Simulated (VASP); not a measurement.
# Ta2O5 (P1) in VASP: further runs

Ta2O5 is run at these levels: PBEsol; tasks: single point.

Everything below comes from runs of VASP 6.6.1. Logs are shortened: lines on timing, memory, paths and dates and some standing lists are left out, and cuts for length are marked.

**1. The cell of the first run**

The typed cell holds 7 atoms: a = 3.901 Å, b = 3.901 Å, c = 5.749 Å, α = 110.49°, β = 110.49°, γ = 81.18°.

**2. Single point, PBEsol (atom 5 (O) moved +0.033 Å towards its neighbour atom 1 (Ta) at 2.147 Å)**

Contents of INCAR:

```
SYSTEM = Ta2O5
  ALGO = Normal
  EDIFF = 1E-6
  ENCUT = 520
  GGA = PS
  ISIF = 2
  ISMEAR = 0
  LASPH = .TRUE.
  LCHARG = .TRUE.
  LELF = .TRUE.
  LREAL = .FALSE.
  LVHAR = .TRUE.
  LWAVE = .FALSE.
  NBANDS = 35
  NELM = 80
  PREC = Accurate
  SIGMA = 0.05
```

Contents of KPOINTS:

```
k-points
0
G
  8 8 6
  0 0 0
```

Contents of POSCAR:

```
Ta2O5
1.0
    2.9621467559     -2.5380406594      0.0166874682
    2.9621467559      2.5380406594      0.0166874682
   -2.6788125954      0.0000000000      5.0872750641
Ta O
2 5
Direct
    0.2312115468      0.1509661098      0.2922341406
    0.8490338902      0.7687884532      0.7077658594
    0.6331897694      0.2241584648      0.6514832749
    0.2412721201      0.1119475761      0.9563142977
    0.2717587890      0.7186568693      0.4967769068
    0.8880524239      0.7587278799      0.0436857023
    0.7758415352      0.3668102306      0.3485167251
```

Potentials or basis: VASP PAW PBE potentials, release 64 (Ta_pv, O).

Run with:

```sh
$ cat potpaw_PBE.64/Ta_pv/POTCAR potpaw_PBE.64/O/POTCAR > POTCAR
$ mpirun -np 1 vasp_std > vasp.out
```

OUTCAR:

```text
SYSTEM = Ta2O5
   EDIFF = 1E-6
   ENCUT = 520
   GGA = PS
   ISIF = 2
   ISMEAR = 0
   LASPH = .TRUE.
   LREAL = .FALSE.
   NELM = 80
   PREC = Accurate

 ion  position               nearest neighbor table
   1  0.231  0.151  0.292-   4 1.90   7 1.93   6 1.98   3 2.06   5 2.11   7 2.28   5 2.33   2 3.07
                             2 3.32   2 3.33   2 3.33
   2  0.849  0.769  0.708-   6 1.90   3 1.93   4 1.98   7 2.06   5 2.15   3 2.28   5 2.32   1 3.07
                             1 3.32   1 3.33   1 3.33
   3  0.633  0.224  0.651-   2 1.93   1 2.06   2 2.28
   4  0.241  0.112  0.956-   1 1.90   2 1.98
   5  0.272  0.719  0.497-   1 2.11   2 2.15   2 2.32   1 2.33
   6  0.888  0.759  0.044-   2 1.90   1 1.98
   7  0.776  0.367  0.349-   1 1.93   2 2.06   1 2.28

  LATTYP: Found a base centered monoclinic cell.
 ALAT       =     5.9243875211
 B/A-ratio  =     0.8568111557
 C/A-ratio  =     0.9704749920
 COS(beta)  =    -0.4609313626

  Lattice vectors:

 A1 = (   2.9621467559,  -2.5380406594,   0.0166874682)
 A2 = (   2.9621467559,   2.5380406594,   0.0166874682)
 A3 = (  -2.6788125954,   0.0000000000,   5.0872750641)

Analysis of symmetry for initial positions (statically):
=====================================================================
 Subroutine PRICEL returns:
 Original cell was already a primitive cell.

 Routine SETGRP: Setting up the symmetry group for a
 base centered monoclinic supercell.

 Subroutine GETGRP returns: Found  1 space group operations
 (whereof  1 operations were pure point group operations)
 out of a pool of  4 trial point group operations.

The static configuration has the point symmetry C_1 .

Analysis of symmetry for dynamics (positions and initial velocities):
=====================================================================
 Subroutine PRICEL returns:
 Original cell was already a primitive cell.

 Routine SETGRP: Setting up the symmetry group for a
 base centered monoclinic supercell.

 Subroutine GETGRP returns: Found  1 space group operations
 (whereof  1 operations were pure point group operations)
 out of a pool of  4 trial point group operations.

The dynamic configuration has the point symmetry C_1 .

 Subroutine INISYM returns: Found  1 space group operations
 (whereof  1 operations are pure point group operations),
 and found     1 'primitive' translations

----------------------------------------------------------------------------------------

                                     Primitive cell

  volume of cell :      76.7197

  direct lattice vectors                    reciprocal lattice vectors
     2.962146756 -2.538040659  0.016687468     0.168297248 -0.197002360  0.088620486
     2.962146756  2.538040659  0.016687468     0.168297248  0.197002360  0.088620486
    -2.678812595  0.000000000  5.087275064    -0.001104110  0.000000000  0.195987495

  length of vectors
     3.900800208  3.900800208  5.749469932     0.273838427  0.273838427  0.195990605

  position of ions in fractional coordinates (direct lattice)
     0.231211547  0.150966110  0.292234141
     0.849033890  0.768788453  0.707765859
     0.633189769  0.224158465  0.651483275
     0.241272120  0.111947576  0.956314298
     0.271758789  0.718656869  0.496776907
     0.888052424  0.758727880  0.043685702
     0.775841535  0.366810231  0.348516725

  ion indices of the primitive-cell ions
   primitive index   ion index
                 1           1
                 2           2
                 3           3
                 4           4
                 5           5
                 6           6
                 7           7

----------------------------------------------------------------------------------------

 KPOINTS: k-points

Automatic generation of k-mesh.
 Grid dimensions read from file:
 generate k-points for:    8    8    6

 Generating k-lattice:

  Cartesian coordinates                     Fractional coordinates (reciprocal lattice)
     0.021037156 -0.024625295  0.011077561     0.125000000  0.000000000 -0.000000000
     0.021037156  0.024625295  0.011077561     0.000000000  0.125000000 -0.000000000
    -0.000184018  0.000000000  0.032664583     0.000000000  0.000000000  0.166666667

  Length of vectors
     0.034229803  0.034229803  0.032665101

  Shift w.r.t. Gamma in fractional coordinates (k-lattice)
     0.000000000  0.000000000  0.000000000

 Subroutine IBZKPT returns following result:
 ===========================================

 Found    196 irreducible k-points:

 Following reciprocal coordinates:
            Coordinates               Weight
  0.000000  0.000000  0.000000      1.000000
  0.125000  0.000000  0.000000      2.000000
 -0.000000 -0.125000  0.000000      2.000000
  0.250000  0.000000  0.000000      2.000000
 -0.000000 -0.250000  0.000000      2.000000
  0.375000  0.000000  0.000000      2.000000
[... 16 lines left out ...]
  0.375000  0.250000 -0.000000      2.000000
[... 60 lines left out ...]

 Free energy of the ion-electron system (eV)
  ---------------------------------------------------
  ext. energy  EPLUGINS =         0.00000000
  ---------------------------------------------------
  free energy    TOTEN  =       -68.59920430 eV

  energy without entropy =      -68.59920430  energy(sigma->0) =      -68.59920430

 E-fermi :   3.5326     XC(G=0): -11.7885

 val. band max:        3.2778839247   @ k =   0.0000   0.0000   0.0000
 cond. band min:       5.6463928757   @ k =   0.0000   0.5000   0.0000
 fundamental gap:      2.3685089509
 Fermi energy:         3.5325961212

 k-point     1 :       0.0000    0.0000    0.0000
  band No.  band energies     occupation
      1     -31.6277      2.00000
      2     -31.4527      2.00000
      3     -31.3129      2.00000
      4     -31.2715      2.00000
      5     -31.2275      2.00000
      6     -31.0619      2.00000
[... 27 lines left out ...]
     34       9.6730      0.00000
     35      10.8985      0.00000

 k-point     2 :       0.1250    0.0000    0.0000
  band No.  band energies     occupation
      1     -31.6179      2.00000
      2     -31.4555      2.00000
      3     -31.3185      2.00000
      4     -31.2789      2.00000
      5     -31.2259      2.00000
      6     -31.0745      2.00000
[... 27 lines left out ...]
     34       9.7477      0.00000
     35      10.7502      0.00000

 k-point     3 :      -0.0000   -0.1250    0.0000
  band No.  band energies     occupation
      1     -31.6180      2.00000
      2     -31.4554      2.00000
      3     -31.3194      2.00000
      4     -31.2785      2.00000
      5     -31.2258      2.00000
      6     -31.0744      2.00000
[... 27 lines left out ...]
     34       9.7667      0.00000
     35      10.7290      0.00000

 k-point     4 :       0.2500    0.0000    0.0000
  band No.  band energies     occupation
      1     -31.5935      2.00000
      2     -31.4608      2.00000
      3     -31.3326      2.00000
      4     -31.2988      2.00000
      5     -31.2197      2.00000
      6     -31.1069      2.00000
[... 27 lines left out ...]
     34       9.9353      0.00000
     35      10.6441      0.00000

 k-point     5 :      -0.0000   -0.2500    0.0000
  band No.  band energies     occupation
      1     -31.5942      2.00000
      2     -31.4597      2.00000
      3     -31.3359      2.00000
      4     -31.2978      2.00000
      5     -31.2196      2.00000
      6     -31.1060      2.00000
[... 638 lines left out ...]
 k-point    22 :       0.2500    0.2500    0.0000
  band No.  band energies     occupation
      1     -31.5314      2.00000
      2     -31.4968      2.00000
      3     -31.3344      2.00000
      4     -31.3168      2.00000
      5     -31.2209      2.00000
      6     -31.1684      2.00000
[... 27 lines left out ...]
     34       9.8441      0.00000
     35      10.2629      0.00000

 k-point    23 :       0.3750    0.2500   -0.0000
  band No.  band energies     occupation
      1     -31.5412      2.00000
      2     -31.4880      2.00000
      3     -31.3537      2.00000
      4     -31.3222      2.00000
      5     -31.2552      2.00000
      6     -31.1452      2.00000
[... 27 lines left out ...]
     34       9.7980      0.00000
     35      10.4081      0.00000

 k-point    24 :      -0.2500   -0.3750    0.0000
  band No.  band energies     occupation
      1     -31.5441      2.00000
      2     -31.4837      2.00000
      3     -31.3576      2.00000
      4     -31.3218      2.00000
      5     -31.2546      2.00000
      6     -31.1445      2.00000
[... 27 lines left out ...]
     34       9.8209      0.00000
     35      10.3910      0.00000

 [... further k-points ...]

------------------------ aborting loop because EDIFF is reached ----------------------------------------

  FORCE on cell =-STRESS in cart. coord.  units (eV):
  Direction    XX          YY          ZZ          XY          YZ          ZX
  --------------------------------------------------------------------------------------
  -------------------------------------------------------------------------------------
  Total        0.6462474      0.8075736      0.9469358      0.0196329     -0.1351252      0.0419122
  in kB       13.4959228     16.8649836     19.7753565      0.4100033     -2.8218913      0.8752743
  external PRESSURE =      16.7120876 kB  Pullay stress =       0.0000000 kB

 VOLUME and BASIS-vectors are now :
 -----------------------------------------------------------------------------
  energy-cutoff  :      520.00
  volume of cell :       76.72
      direct lattice vectors                 reciprocal lattice vectors
     2.962146756 -2.538040659  0.016687468     0.168297248 -0.197002360  0.088620486
     2.962146756  2.538040659  0.016687468     0.168297248  0.197002360  0.088620486
    -2.678812595  0.000000000  5.087275064    -0.001104110  0.000000000  0.195987495

 POSITION                                       TOTAL-FORCE (eV/Angst)
 -----------------------------------------------------------------------------------
      0.34923     -0.20367      1.49305        -0.016721     -0.240039      0.039930
      2.89626     -0.20367      3.62760        -0.044007     -0.115193     -0.129343
      0.79439     -1.03814      3.32858        -0.160995     -0.055296      0.008068
     -1.51550     -0.32823      4.87093         0.172797     -0.026316     -0.168175
      1.60298      1.13425      2.54377         0.380244      0.340202      0.289640
      4.76098     -0.32823      0.24972        -0.172874      0.023818      0.024452
      2.45109     -1.03814      1.79207        -0.158443      0.072824     -0.064571
 -----------------------------------------------------------------------------------
    total drift:                                0.000116     -0.000900      0.000127

  FREE ENERGIE OF THE ION-ELECTRON SYSTEM (eV)
  ---------------------------------------------------
  free  energy   TOTEN  =       -68.5992042985 eV

  energy  without entropy=      -68.5992042985  energy(sigma->0) =      -68.59920430
```

Run time: 15 min. Hardware: 1 thread of Intel Xeon 8259CL, shared host; peak memory 0.5 GiB.

What came out:

| Item | Value |
| --- | --- |
| Free energy | -68.5992 eV |
| Pressure | 1.7 GPa |
| Largest force | 0.587 eV/Å |
| Band gap on the k mesh | 2.37 eV (least direct gap 2.84 eV) |

Forces on the atoms (eV/Å):
```
Ta  -0.017 -0.240  0.040
Ta  -0.044 -0.115 -0.129
O   -0.161 -0.055  0.008
O    0.173 -0.026 -0.168
O    0.380  0.340  0.290
O   -0.173  0.024  0.024
O   -0.158  0.073 -0.065
```

Levels at points of the mesh, in eV from the valence-band top:
| k point | band 23 | band 24 | band 25 | band 26 | band 27 | band 28 | band 29 | band 30 |
| --- | --- | --- | --- | --- | --- | --- | --- | --- |
| (0.00, 0.00, 0.00) | -1.79 | -1.44 | -1.00 | 0.00 | 3.47 | 3.85 | 4.13 | 4.48 |
| (0.50, 0.00, 0.00) | -1.58 | -0.91 | -0.73 | -0.57 | 2.38 | 3.83 | 4.20 | 4.69 |
| (0.00, 0.50, 0.00) | -1.56 | -0.88 | -0.73 | -0.58 | 2.37 | 3.80 | 4.25 | 4.65 |
| (0.50, 0.50, 0.00) | -1.38 | -1.03 | -0.24 | -0.12 | 2.86 | 3.03 | 4.00 | 4.80 |
| (0.00, 0.00, 0.50) | -1.86 | -1.15 | -0.83 | -0.68 | 4.03 | 4.08 | 4.16 | 4.82 |
| (0.50, 0.00, 0.50) | -1.64 | -1.23 | -1.06 | -0.48 | 3.33 | 3.72 | 4.24 | 4.85 |
| (0.00, 0.50, 0.50) | -1.59 | -1.20 | -1.03 | -0.48 | 3.28 | 3.75 | 4.24 | 4.75 |
| (0.50, 0.50, 0.50) | -1.75 | -0.86 | -0.57 | -0.02 | 2.82 | 3.36 | 3.62 | 4.43 |

Caveat: the cell differs from its parent crystal (atom 5 (O) moved +0.033 Å towards its neighbour atom 1 (Ta) at 2.147 Å); the PAW data sets were made with another functional, which shifts forces and pressure a little; spin-orbit coupling is left out, which moves the levels of the heavy elements. A k mesh can miss the band edges.

**3. Single point, PBEsol (atom 5 (O) moved +0.067 Å towards its neighbour atom 1 (Ta) at 2.147 Å)**

Contents of INCAR:

```
SYSTEM = Ta2O5
PREC     = Accurate       ! precision mode
ENCUT    = 520            ! plane-wave cutoff, eV
EDIFF    = 1E-6           ! SCF threshold, eV
ISMEAR   = 0              ! smearing method
SIGMA    = 0.05           ! smearing width, eV
LREAL    = .FALSE.        ! projectors in reciprocal space
LASPH    = .TRUE.         ! aspherical terms in the spheres
NELM     = 100            ! most SCF steps
ALGO     = Normal         ! electronic algorithm
ISIF     = 2              ! what is computed and relaxed
LWAVE    = .FALSE.        ! write WAVECAR
LCHARG   = .FALSE.        ! write CHGCAR
GGA      = PS             ! functional
NBANDS   = 35             ! bands
```

Contents of KPOINTS:

```
Automatic mesh
0
G
  8 8 6
  0 0 0
```

Changes to POSCAR since step 2:

```diff
@@ -12,3 +12,3 @@
     0.2412721201      0.1119475761      0.9563142977
-    0.2717587890      0.7186568693      0.4967769068
+    0.2711179451      0.7096845898      0.4935441347
     0.8880524239      0.7587278799      0.0436857023
```

Potentials or basis: VASP PAW PBE potentials, release 64 (Ta_pv, O).

Run with:

```sh
$ cat potpaw_PBE.64/Ta_pv/POTCAR potpaw_PBE.64/O/POTCAR > POTCAR
$ mpirun -np 1 vasp_std > vasp.out
```

Run time: 15 min. Hardware: 1 thread of Intel Xeon 8259CL, shared host; peak memory 0.5 GiB.

The run converged. Its results:

- Free energy: -68.5696 eV
- Pressure: 2.1 GPa
- Largest force: 1.198 eV/Å
- Band gap on the k mesh: 2.37 eV (least direct gap 2.84 eV)

Forces on the atoms (eV/Å):
```
Ta  -0.069 -0.431 -0.066
Ta  -0.071 -0.154 -0.128
O   -0.369 -0.189 -0.006
O    0.189 -0.043 -0.246
O    0.781  0.682  0.600
O   -0.194  0.060 -0.050
O   -0.268  0.075 -0.105
```

Stress tensor (GPa, compression positive):
```
 1.76  0.13  0.15
 0.13  2.63 -0.54
 0.15 -0.54  1.99
```

Levels at points of the mesh, in eV from the valence-band top:
| k point | band 22 | band 23 | band 24 | band 25 | band 26 | band 27 | band 28 | band 29 | band 30 | band 31 |
| --- | --- | --- | --- | --- | --- | --- | --- | --- | --- | --- |
| (0.00, 0.00, 0.00) | -1.96 | -1.77 | -1.41 | -0.99 | 0.00 | 3.48 | 3.85 | 4.16 | 4.50 | 5.19 |
| (0.50, 0.00, 0.00) | -1.99 | -1.59 | -0.91 | -0.70 | -0.55 | 2.39 | 3.85 | 4.19 | 4.74 | 5.53 |
| (0.00, 0.50, 0.00) | -2.02 | -1.53 | -0.85 | -0.72 | -0.59 | 2.37 | 3.77 | 4.29 | 4.65 | 5.45 |
| (0.50, 0.50, 0.00) | -1.85 | -1.37 | -1.01 | -0.22 | -0.13 | 2.90 | 3.05 | 3.99 | 4.82 | 5.19 |
| (0.00, 0.00, 0.50) | -1.89 | -1.82 | -1.15 | -0.83 | -0.67 | 4.04 | 4.10 | 4.19 | 4.82 | 5.30 |
| (0.50, 0.00, 0.50) | -1.73 | -1.65 | -1.23 | -1.06 | -0.46 | 3.35 | 3.73 | 4.27 | 4.89 | 5.20 |
| (0.00, 0.50, 0.50) | -1.83 | -1.56 | -1.16 | -0.99 | -0.47 | 3.25 | 3.78 | 4.26 | 4.71 | 5.09 |
| (0.50, 0.50, 0.50) | -1.78 | -1.73 | -0.85 | -0.57 | 0.00 | 2.84 | 3.39 | 3.63 | 4.42 | 5.27 |

Caveat: the cell differs from its parent crystal (atom 5 (O) moved +0.067 Å towards its neighbour atom 1 (Ta) at 2.147 Å); the PAW data sets were made with another functional, which shifts forces and pressure a little; spin-orbit coupling is left out, which moves the levels of the heavy elements. A k mesh can miss the band edges.

**4. Single point, PBEsol (atom 5 (O) moved +0.100 Å towards its neighbour atom 1 (Ta) at 2.147 Å)**

Contents of INCAR:

```
PREC     = Accurate       # precision mode
ENCUT    = 520            # plane-wave cutoff, eV
EDIFF    = 1E-6           # SCF threshold, eV
ISMEAR   = 0              # smearing method
SIGMA    = 0.05           # smearing width, eV
LREAL    = False          # projectors in reciprocal space
LASPH    = True           # aspherical terms in the spheres
NELM     = 80             # most SCF steps
ALGO     = Normal         # electronic algorithm
ISIF     = 2              # what is computed and relaxed
LWAVE    = False          # write WAVECAR
LCHARG   = True           # write CHGCAR
GGA      = PS             # functional
LELF     = True           # ELF
LVHAR    = True         
NBANDS   = 35             # bands
```

Contents of KPOINTS:

```
Automatic mesh
0
Gamma
  8 8 6
```

Changes to POSCAR since step 3:

```diff
@@ -12,3 +12,3 @@
     0.2412721201      0.1119475761      0.9563142977
-    0.2711179451      0.7096845898      0.4935441347
+    0.2704790198      0.7007391734      0.4903210415
     0.8880524239      0.7587278799      0.0436857023
```

Run with:

```sh
$ cat potpaw_PBE.64/Ta_pv/POTCAR potpaw_PBE.64/O/POTCAR > POTCAR
$ mpirun -np 1 vasp_std > vasp.out
```

It took 12 min on 1 thread of Intel Xeon 8259CL, shared host; peak memory 0.5 GiB.

The run converged. Its results:

- Free energy: -68.5192 eV
- Pressure: 2.7 GPa
- Largest force: 1.853 eV/Å
- Band gap on the k mesh: 2.36 eV (least direct gap 2.83 eV)

Forces on the atoms (eV/Å):
```
Ta  -0.143 -0.655 -0.192
Ta  -0.097 -0.193 -0.122
O   -0.568 -0.326 -0.014
O    0.204 -0.061 -0.329
O    1.204  1.057  0.931
O   -0.219  0.098 -0.127
O   -0.382  0.080 -0.148
```

Stress tensor (GPa, compression positive):
```
 2.35  0.26  0.25
 0.26  3.69 -0.76
 0.25 -0.76  2.07
```

Levels at points of the mesh, in eV from the valence-band top:
| k point | band 23 | band 24 | band 25 | band 26 | band 27 | band 28 | band 29 | band 30 |
| --- | --- | --- | --- | --- | --- | --- | --- | --- |
| (0.00, 0.00, 0.00) | -1.77 | -1.39 | -0.99 | -0.02 | 3.47 | 3.82 | 4.17 | 4.50 |
| (0.50, 0.00, 0.00) | -1.61 | -0.92 | -0.70 | -0.55 | 2.38 | 3.83 | 4.16 | 4.76 |
| (0.00, 0.50, 0.00) | -1.52 | -0.84 | -0.71 | -0.60 | 2.36 | 3.73 | 4.31 | 4.63 |
| (0.50, 0.50, 0.00) | -1.37 | -1.02 | -0.23 | -0.15 | 2.93 | 3.05 | 3.96 | 4.82 |
| (0.00, 0.00, 0.50) | -1.82 | -1.15 | -0.84 | -0.67 | 4.02 | 4.11 | 4.19 | 4.80 |
| (0.50, 0.00, 0.50) | -1.65 | -1.24 | -1.06 | -0.46 | 3.36 | 3.71 | 4.27 | 4.92 |
| (0.00, 0.50, 0.50) | -1.53 | -1.14 | -0.97 | -0.47 | 3.20 | 3.80 | 4.25 | 4.67 |
| (0.50, 0.50, 0.50) | -1.72 | -0.85 | -0.57 | 0.00 | 2.83 | 3.39 | 3.62 | 4.39 |

Caveat: the cell differs from its parent crystal (atom 5 (O) moved +0.100 Å towards its neighbour atom 1 (Ta) at 2.147 Å); the PAW data sets were made with another functional, which shifts forces and pressure a little; spin-orbit coupling is left out, which moves the levels of the heavy elements. A k mesh can miss the band edges.

**5. Summary**

| cell | gap on the mesh (eV) | pressure (GPa) | largest force (eV/Å) |
| --- | --- | --- | --- |
| as given, atomic positions A | 2.37 | 1.7 | 0.59 |
| as given, atomic positions B | 2.37 | 2.1 | 1.20 |
| as given, atomic positions C | 2.36 | 2.7 | 1.85 |

Alike in all rows: task single point; level PBEsol; potentials or basis VASP PAW PBE potentials, release 64 (Ta_pv, O); no spin polarisation; k mesh 8 × 8 × 6; cutoff (eV) 520; smearing gaussian 0.05 eV.

Caveats: the PAW data sets were made with another functional, which shifts forces and pressure a little; spin-orbit coupling is left out, which moves the levels of the heavy elements.

Absolute energies hang on the potentials; compare differences alone.
